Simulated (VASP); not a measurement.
Input of a VASP 6.6.1 run:

INCAR

```
SYSTEM = W3NCl24
ALGO = Fast
EDIFF = 1E-8
ENCUT = 520
GGA = PE
ISIF = 2
ISMEAR = -1
LASPH = .TRUE.
LCHARG = .FALSE.
LEFG = .TRUE.
LREAL = Auto
LWAVE = .FALSE.
NBANDS = 128
NELECT = 216.0
NELM = 100
PREC = Accurate
SIGMA = 0.01
```

Contents of KPOINTS:

```
k-points
0
G
  2 2 2
  0 0 0
```

File POSCAR:

```
W3NCl24
1.0
   -6.0880000000     -3.5149084388      5.5600000000
    6.0880000000     -3.5149084388      5.5600000000
    0.0000000000      7.0298168776      5.5600000000
N W Cl
1 3 24
Direct
    0.0000000000      0.0000000000      0.0000000000
    0.5000000000      0.5000000000      0.0000000000
    0.5000000000      0.0000000000      0.5000000000
    0.0000000000      0.5000000000      0.5000000000
    0.4325000000      0.5800000000      0.2275000000
    0.9325000000      0.0800000000      0.2275000000
    0.9325000000      0.5800000000      0.7275000000
    0.4325000000      0.0800000000      0.7275000000
    0.2275000000      0.4325000000      0.5800000000
    0.7275000000      0.9325000000      0.5800000000
    0.7275000000      0.4325000000      0.0800000000
    0.2275000000      0.9325000000      0.0800000000
    0.5800000000      0.2275000000      0.4325000000
    0.0800000000      0.7275000000      0.4325000000
    0.0800000000      0.2275000000      0.9325000000
    0.5800000000      0.7275000000      0.9325000000
    0.5675000000      0.4200000000      0.7725000000
    0.0675000000      0.9200000000      0.7725000000
    0.0675000000      0.4200000000      0.2725000000
    0.5675000000      0.9200000000      0.2725000000
    0.7725000000      0.5675000000      0.4200000000
    0.2725000000      0.0675000000      0.4200000000
    0.2725000000      0.5675000000      0.9200000000
    0.7725000000      0.0675000000      0.9200000000
    0.4200000000      0.7725000000      0.5675000000
    0.9200000000      0.2725000000      0.5675000000
    0.9200000000      0.7725000000      0.0675000000
    0.4200000000      0.2725000000      0.0675000000
```

Potentials or basis: VASP PAW PBE potentials, release 64 (N, W_sv, Cl).

The run is started by

```console
$ cat potpaw_PBE.64/N/POTCAR potpaw_PBE.64/W_sv/POTCAR potpaw_PBE.64/Cl/POTCAR > POTCAR
$ mpirun -np 1 vasp_std > vasp.out
```

Q: What does it give for the band gap on the k mesh?

A: None (metal or under the smearing width).

Q: What does it give for the largest force?

A: 1.597 eV/Å.

Electric field gradients, principal values (V/Å²):
```
 atom      Vxx      Vyy      Vzz
  1 N   -2.366   -2.366    4.732
  2 W    9.553   38.028  -47.581
  3 W    9.553   38.028  -47.581
  4 W    9.553   38.028  -47.581
 5 Cl  -37.736  -44.216   81.952
 6 Cl  -78.145  -92.162  170.307
 7 Cl  -33.557  -40.337   73.893
 8 Cl  -32.444  -43.532   75.975
 9 Cl  -37.736  -44.216   81.952
10 Cl  -33.557  -40.337   73.893
11 Cl  -32.444  -43.532   75.975
12 Cl  -78.145  -92.162  170.307
13 Cl  -37.736  -44.216   81.952
14 Cl  -32.444  -43.532   75.975
15 Cl  -78.145  -92.162  170.307
16 Cl  -33.557  -40.337   73.893
17 Cl  -37.736  -44.216   81.952
18 Cl  -78.145  -92.162  170.307
19 Cl  -33.557  -40.337   73.893
20 Cl  -32.444  -43.532   75.975
21 Cl  -37.736  -44.216   81.952
22 Cl  -33.557  -40.337   73.893
23 Cl  -32.444  -43.532   75.975
24 Cl  -78.145  -92.162  170.307
25 Cl  -37.736  -44.216   81.952
26 Cl  -32.444  -43.532   75.975
27 Cl  -78.145  -92.162  170.307
28 Cl  -33.557  -40.337   73.893
```

Caveat: the cell carries a net charge on a neutralising background, which shifts energy and pressure; the cell is charged against a uniform background, so pressure and absolute levels hang on convention. Spin-orbit coupling is left out, which matters for the levels of W.

The VASP run behind this (28 atoms in its input) took 9.6 min of wall time on one MPI rank of AMD EPYC 9R14 (Zen 4). The host was shared with other jobs, which can slow a run.
